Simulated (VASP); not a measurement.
# ZnPt (P4/mmm) in VASP: a series of runs, part 2 of 2

VASP 6.6.1. Earlier steps stand in the parts before.

## 5. Single point, PBEsol

Contents of INCAR:

```
SYSTEM = ZnPt
ALGO = Normal
EDIFF = 1E-6
ENCUT = 520
GGA = PS
ISIF = 2
ISMEAR = -1
LASPH = .True.
LCHARG = .True.
LELF = .True.
LREAL = .False.
LVHAR = .True.
LWAVE = .False.
NBANDS = 18
NELM = 100
PREC = Accurate
SIGMA = 0.15
```

Contents of KPOINTS:

```
k-points
0
Gamma
  6 6 5
  0 0 0
```

Contents of POSCAR:

```
ZnPt
1.0
    2.8640000000      0.0000000000      0.0000000000
    0.0000000000      2.8640000000      0.0000000000
    0.0000000000      0.0000000000      3.5100000000
Zn Pt
1 1
Direct
    0.5000000000      0.5000000000      0.5000000000
    0.0000000000      0.0000000000      0.0000000000
```

Potentials or basis: VASP PAW PBE potentials, release 64 (Zn, Pt).

The run is started by

```sh
> cat potpaw_PBE.64/Zn/POTCAR potpaw_PBE.64/Pt/POTCAR > POTCAR
> mpirun -np 1 vasp_std > vasp.out
```

OUTCAR:

```text
SYSTEM = ZnPt
   EDIFF = 1E-6
   ENCUT = 520
   GGA = PS
   ISIF = 2
   ISMEAR = -1
   LASPH = .True.
   LREAL = .False.
   NELM = 100
   PREC = Accurate

 ion  position               nearest neighbor table
   1  0.500  0.500  0.500-   2 2.68   2 2.68   2 2.68   2 2.68   2 2.68   2 2.68   2 2.68   2 2.68

   2  0.000  0.000  0.000-   1 2.68   1 2.68   1 2.68   1 2.68   1 2.68   1 2.68   1 2.68   1 2.68

  LATTYP: Found a simple tetragonal cell.
 ALAT       =     2.8640000000
 C/A-ratio  =     1.2255586592

  Lattice vectors:

 A1 = (   2.8640000000,   0.0000000000,   0.0000000000)
 A2 = (   0.0000000000,   2.8640000000,   0.0000000000)
 A3 = (   0.0000000000,   0.0000000000,   3.5100000000)

Analysis of symmetry for initial positions (statically):
=====================================================================
 Subroutine PRICEL returns:
 Original cell was already a primitive cell.

 Routine SETGRP: Setting up the symmetry group for a
 simple tetragonal supercell.

 Subroutine GETGRP returns: Found 16 space group operations
 (whereof 16 operations were pure point group operations)
[... 157 lines left out ...]
  ---------------------------------------------------
  ext. energy  EPLUGINS =         0.00000000
  ---------------------------------------------------
  free energy    TOTEN  =        -9.68439680 eV

  energy without entropy =       -9.65559176  energy(sigma->0) =       -9.66999428

 E-fermi :   7.3112     XC(G=0): -12.9715

 val. band max:        6.9704877870   @ k =   0.5000   0.0000   0.4000
 cond. band min:       7.3401600053   @ k =   0.5000   0.5000   0.0000
 fundamental gap:      0.3696722182
 Fermi energy:         7.3112270500

 k-point     1 :       0.0000    0.0000    0.0000
  band No.  band energies     occupation
      1      -3.1923      2.00000
      2      -0.4601      2.00000
      3      -0.4069      2.00000
      4       0.3485      2.00000
      5       0.3485      2.00000
      6       0.5825      2.00000
[... 481 lines left out ...]
      5       0.5093      2.00000
      6       1.7391      2.00000
[... 10 lines left out ...]
     17      22.8128      0.00000
     18      25.4804      0.00000

 [... further k-points ...]
[... 5 lines left out ...]
  --------------------------------------------------------------------------------------
  -------------------------------------------------------------------------------------
  Total       -1.2055915     -1.2055915     -0.5474477      0.0000000      0.0000000      0.0000000
  in kB      -67.0899704    -67.0899704    -30.4649227      0.0000000      0.0000000      0.0000000
  external PRESSURE =     -54.8816211 kB  Pullay stress =       0.0000000 kB

 VOLUME and BASIS-vectors are now :
 -----------------------------------------------------------------------------
  energy-cutoff  :      520.00
  volume of cell :       28.79
      direct lattice vectors                 reciprocal lattice vectors
     2.864000000  0.000000000  0.000000000     0.349162011  0.000000000  0.000000000
     0.000000000  2.864000000  0.000000000     0.000000000  0.349162011  0.000000000
     0.000000000  0.000000000  3.510000000     0.000000000  0.000000000  0.284900285

 POSITION                                       TOTAL-FORCE (eV/Angst)
 -----------------------------------------------------------------------------------
      1.43200      1.43200      1.75500         0.000000      0.000000      0.000000
      0.00000      0.00000      0.00000         0.000000      0.000000      0.000000
 -----------------------------------------------------------------------------------
    total drift:                                0.000000      0.000000     -0.000000

  FREE ENERGIE OF THE ION-ELECTRON SYSTEM (eV)
  ---------------------------------------------------
  free  energy   TOTEN  =        -9.6843968023 eV

  energy  without entropy=       -9.6555917569  energy(sigma->0) =       -9.66999428
```

OSZICAR:

```text
N       E                     dE             d eps       ncg     rms          rms(c)
DAV:   1     0.117321937130E+03    0.11732E+03   -0.11144E+04  1128   0.165E+03
DAV:   2    -0.500339743455E+01   -0.12233E+03   -0.11597E+03  1096   0.299E+02
DAV:   3    -0.101119533508E+02   -0.51086E+01   -0.50649E+01  1186   0.649E+01
DAV:   4    -0.101624164900E+02   -0.50463E-01   -0.50429E-01  1230   0.553E+00
DAV:   5    -0.101630873331E+02   -0.67084E-03   -0.67083E-03  1180   0.700E-01    0.101E+01
DAV:   6    -0.973227558473E+01    0.43081E+00   -0.10653E+00  1240   0.187E+01    0.523E+00
DAV:   7    -0.969449682587E+01    0.37779E-01   -0.43204E-02  1534   0.283E+00    0.237E+00
DAV:   8    -0.968446613445E+01    0.10031E-01   -0.99998E-03  1160   0.101E+00    0.160E-01
DAV:   9    -0.968440814508E+01    0.57989E-04   -0.38351E-04  1520   0.395E-01    0.701E-02
DAV:  10    -0.968439686654E+01    0.11279E-04   -0.75161E-05  1176   0.718E-02    0.172E-02
DAV:  11    -0.968439680230E+01    0.64238E-07   -0.83725E-06  1236   0.258E-02
   1 F= -.96843968E+01 E0= -.96699943E+01  d E =-.288050E-01
```

stdout:

```text
POSCAR found type information on POSCAR ZnPt
 POSCAR found :  2 types and       2 ions
 scaLAPACK will be used
 -----------------------------------------------------------------------------
|                                                                             |
|                                                                             |
|     You enforced a specific xc type in the INCAR file but a different       |
|     I HOPE YOU KNOW WHAT YOU ARE DOING!                                     |
|                                                                             |
 -----------------------------------------------------------------------------

 LDA part: xc-table for (Slater+PW92), standard interpolation
 POSCAR, INCAR and KPOINTS ok, starting setup
 FFT: planning ... GRIDC
 FFT: planning ... GRID_SOFT
 FFT: planning ... GRID
 WAVECAR not read
 entering main loop
```

It took 19 s on 1 thread of AMD EPYC 7R43 (Zen 3), shared host; peak memory 0.12 GiB.

Results:

| Property | Result |
| --- | --- |
| Free energy | -9.6844 eV |
| Pressure | -5.5 GPa |
| Band gap on the k mesh | none (metal or under the smearing width) |

Stress tensor (GPa, compression positive):
```
-6.71  0.00  0.00
 0.00 -6.71  0.00
 0.00  0.00 -3.05
```

Caveat: the k mesh is coarse (spacing up to 0.37 Å⁻¹), so the values aren't converged; the PAW data sets were made with another functional, which shifts forces and pressure a little. The run has no spin-orbit coupling, so splittings on Pt are missing.

## 6. Single point, PBEsol

Contents of INCAR:

```
PREC = Accurate
ENCUT = 520
EDIFF = 1E-6
ISMEAR = -1
SIGMA = 0.15
LREAL = F
LASPH = T
NELM = 100
ALGO = Normal
ISIF = 2
LWAVE = F
LCHARG = F
GGA = PS
NBANDS = 18
```

Contents of KPOINTS:

```
Automatic mesh
0
Gamma
  8 8 6
```

POSCAR is that of step 5.

Potentials or basis: VASP PAW PBE potentials, release 64 (Zn, Pt).

The run is started by

```sh
> cat potpaw_PBE.64/Zn/POTCAR potpaw_PBE.64/Pt/POTCAR > POTCAR
> mpirun -np 1 vasp_std > vasp.out
```

It took 30 s on 1 thread of AMD EPYC 7R43 (Zen 3), shared host; peak memory 0.13 GiB.

It converged, with:

```
Free energy            : -9.6858 eV
Pressure               : -5.5 GPa
Band gap on the k mesh : none (metal or under the smearing width)
```

Stress tensor (GPa, compression positive):
```
-5.80  0.00  0.00
 0.00 -5.80  0.00
 0.00  0.00 -4.82
```

Levels at points of the mesh, in eV from the Fermi level:
```csv
k point,band 7,band 8,band 9,band 10,band 11,band 12,band 13,band 14,band 15,band 16
"(0.00, 0.00, 0.00)",-4.62,-3.99,-1.54,-1.54,-0.98,2.38,8.32,8.32,8.82,15.10
"(0.50, 0.00, 0.00)",-4.28,-4.28,-4.18,-2.67,-1.63,1.11,9.05,9.67,11.36,12.36
"(0.50, 0.50, 0.00)",-2.62,-2.58,-2.58,-0.45,-0.45,0.12,5.00,5.52,9.04,11.81
"(0.00, 0.00, 0.50)",-5.94,-4.96,-2.43,-2.43,-1.94,-1.04,12.33,13.66,13.66,13.95
"(0.50, 0.00, 0.50)",-4.23,-2.12,-1.92,-1.61,-1.36,-1.23,3.01,4.15,13.51,15.25
"(0.50, 0.50, 0.50)",-5.11,-5.11,-1.31,0.14,2.68,5.06,5.06,5.46,6.93,6.96
```

Caveat: the PAW data sets were made with another functional, which shifts forces and pressure a little.

## 7. Single point, PBEsol

Contents of INCAR:

```
SYSTEM = ZnPt
PREC = Accurate
ENCUT = 520
EDIFF = 1E-6
ISMEAR = -1
SIGMA = 0.15
LREAL = .False.
LASPH = .True.
NELM = 100
ALGO = Normal
ISIF = 2
LWAVE = .False.
LCHARG = .True.
GGA = PS
LELF = .True.
LVHAR = .True.
NBANDS = 18
```

Contents of KPOINTS:

```
Automatic mesh
0
Gamma
  10 10 8
  0 0 0
```

POSCAR is that of step 6.

Potentials or basis: VASP PAW PBE potentials, release 64 (Zn, Pt).

The run is started by

```sh
> cat potpaw_PBE.64/Zn/POTCAR potpaw_PBE.64/Pt/POTCAR > POTCAR
> mpirun -np 1 vasp_std > vasp.out
```

OUTCAR:

```text
SYSTEM = ZnPt
   PREC = Accurate
   ENCUT = 520
   EDIFF = 1E-6
   ISMEAR = -1
   LREAL = .False.
   LASPH = .True.
   NELM = 100
   ISIF = 2
   GGA = PS

 ion  position               nearest neighbor table
   1  0.500  0.500  0.500-   2 2.68   2 2.68   2 2.68   2 2.68   2 2.68   2 2.68   2 2.68   2 2.68

   2  0.000  0.000  0.000-   1 2.68   1 2.68   1 2.68   1 2.68   1 2.68   1 2.68   1 2.68   1 2.68

  LATTYP: Found a simple tetragonal cell.
 ALAT       =     2.8640000000
 C/A-ratio  =     1.2255586592

  Lattice vectors:

 A1 = (   2.8640000000,   0.0000000000,   0.0000000000)
 A2 = (   0.0000000000,   2.8640000000,   0.0000000000)
 A3 = (   0.0000000000,   0.0000000000,   3.5100000000)

Analysis of symmetry for initial positions (statically):
=====================================================================
 Subroutine PRICEL returns:
 Original cell was already a primitive cell.

 Routine SETGRP: Setting up the symmetry group for a
 simple tetragonal supercell.

 Subroutine GETGRP returns: Found 16 space group operations
 (whereof 16 operations were pure point group operations)
[... 157 lines left out ...]
  ---------------------------------------------------
  ext. energy  EPLUGINS =         0.00000000
  ---------------------------------------------------
  free energy    TOTEN  =        -9.67784651 eV

  energy without entropy =       -9.64348287  energy(sigma->0) =       -9.66066469

 E-fermi :   7.2223     XC(G=0): -12.9712

 val. band max:        7.1786399076   @ k =   0.3000   0.2000   0.5000
 cond. band min:       7.2251075550   @ k =   0.5000   0.0000   0.3750
 fundamental gap:      0.0464676474
 Fermi energy:         7.2222809146

 k-point     1 :       0.0000    0.0000    0.0000
  band No.  band energies     occupation
      1      -3.1933      2.00000
      2      -0.4718      2.00000
      3      -0.4206      2.00000
      4       0.3327      2.00000
      5       0.3327      2.00000
      6       0.5614      2.00000
[... 481 lines left out ...]
      5       0.3759      2.00000
      6       0.5051      2.00000
[... 10 lines left out ...]
     17      23.8290      0.00000
     18      25.4151      0.00000

 [... further k-points ...]
[... 5 lines left out ...]
  --------------------------------------------------------------------------------------
  -------------------------------------------------------------------------------------
  Total       -1.0029017     -1.0029017     -0.9001238      0.0000000      0.0000000      0.0000000
  in kB      -55.8104865    -55.8104865    -50.0909979      0.0000000      0.0000000      0.0000000
  external PRESSURE =     -53.9039903 kB  Pullay stress =       0.0000000 kB

 VOLUME and BASIS-vectors are now :
 -----------------------------------------------------------------------------
  energy-cutoff  :      520.00
  volume of cell :       28.79
      direct lattice vectors                 reciprocal lattice vectors
     2.864000000  0.000000000  0.000000000     0.349162011  0.000000000  0.000000000
     0.000000000  2.864000000  0.000000000     0.000000000  0.349162011  0.000000000
     0.000000000  0.000000000  3.510000000     0.000000000  0.000000000  0.284900285

 POSITION                                       TOTAL-FORCE (eV/Angst)
 -----------------------------------------------------------------------------------
      1.43200      1.43200      1.75500         0.000000      0.000000      0.000000
      0.00000      0.00000      0.00000         0.000000      0.000000      0.000000
 -----------------------------------------------------------------------------------
    total drift:                                0.000000      0.000000     -0.000000

  FREE ENERGIE OF THE ION-ELECTRON SYSTEM (eV)
  ---------------------------------------------------
  free  energy   TOTEN  =        -9.6778465143 eV

  energy  without entropy=       -9.6434828700  energy(sigma->0) =       -9.66066469
```

Wall time 59 s (1 thread of AMD EPYC 7R43 (Zen 3), shared host); peak memory 0.15 GiB.

Results:

- Free energy: -9.6778 eV
- Pressure: -5.4 GPa
- Band gap on the k mesh: none (metal or under the smearing width)

Levels at points of the mesh, in eV from the Fermi level:
```csv
k point,band 8,band 9,band 10,band 11,band 12,band 13,band 14,band 15
"(0.00, 0.00, 0.00)",-3.97,-1.51,-1.51,-0.94,2.41,8.35,8.35,8.84
"(0.50, 0.00, 0.00)",-4.25,-4.15,-2.64,-1.61,1.14,9.08,9.69,11.39
"(0.50, 0.50, 0.00)",-2.56,-2.56,-0.42,-0.42,0.16,5.03,5.54,9.07
"(0.00, 0.00, 0.50)",-4.93,-2.41,-2.41,-1.91,-1.01,12.35,13.68,13.68
"(0.50, 0.00, 0.50)",-2.08,-1.90,-1.58,-1.33,-1.21,3.04,4.18,13.53
"(0.50, 0.50, 0.50)",-5.09,-1.29,0.18,2.70,5.09,5.09,5.48,6.96
```

Caveat: the PAW data sets were made with another functional, which shifts forces and pressure a little.

## 8. Summary

```csv
k mesh,mesh quality,gap on the mesh (eV),pressure (GPa)
3 × 3 × 2,coarse,none,-4.5
4 × 4 × 3,coarse,none,-5.5
5 × 5 × 4,coarse,none,-5.0
6 × 6 × 5,coarse,none,-5.5
8 × 8 × 6,not flagged,none,-5.5
10 × 10 × 8,not flagged,none,-5.4
```

Alike in all rows: task single point; level PBEsol; potentials or basis VASP PAW PBE potentials, release 64 (Zn, Pt); no spin polarisation; cell as given; cutoff (eV) 520; smearing fermi-dirac 0.15 eV.

Caveats: some runs use coarse meshes; the PAW data sets were made with another functional, which shifts forces and pressure a little.

Total energies depend on the potentials used, so only differences within one code and one set of settings carry meaning.
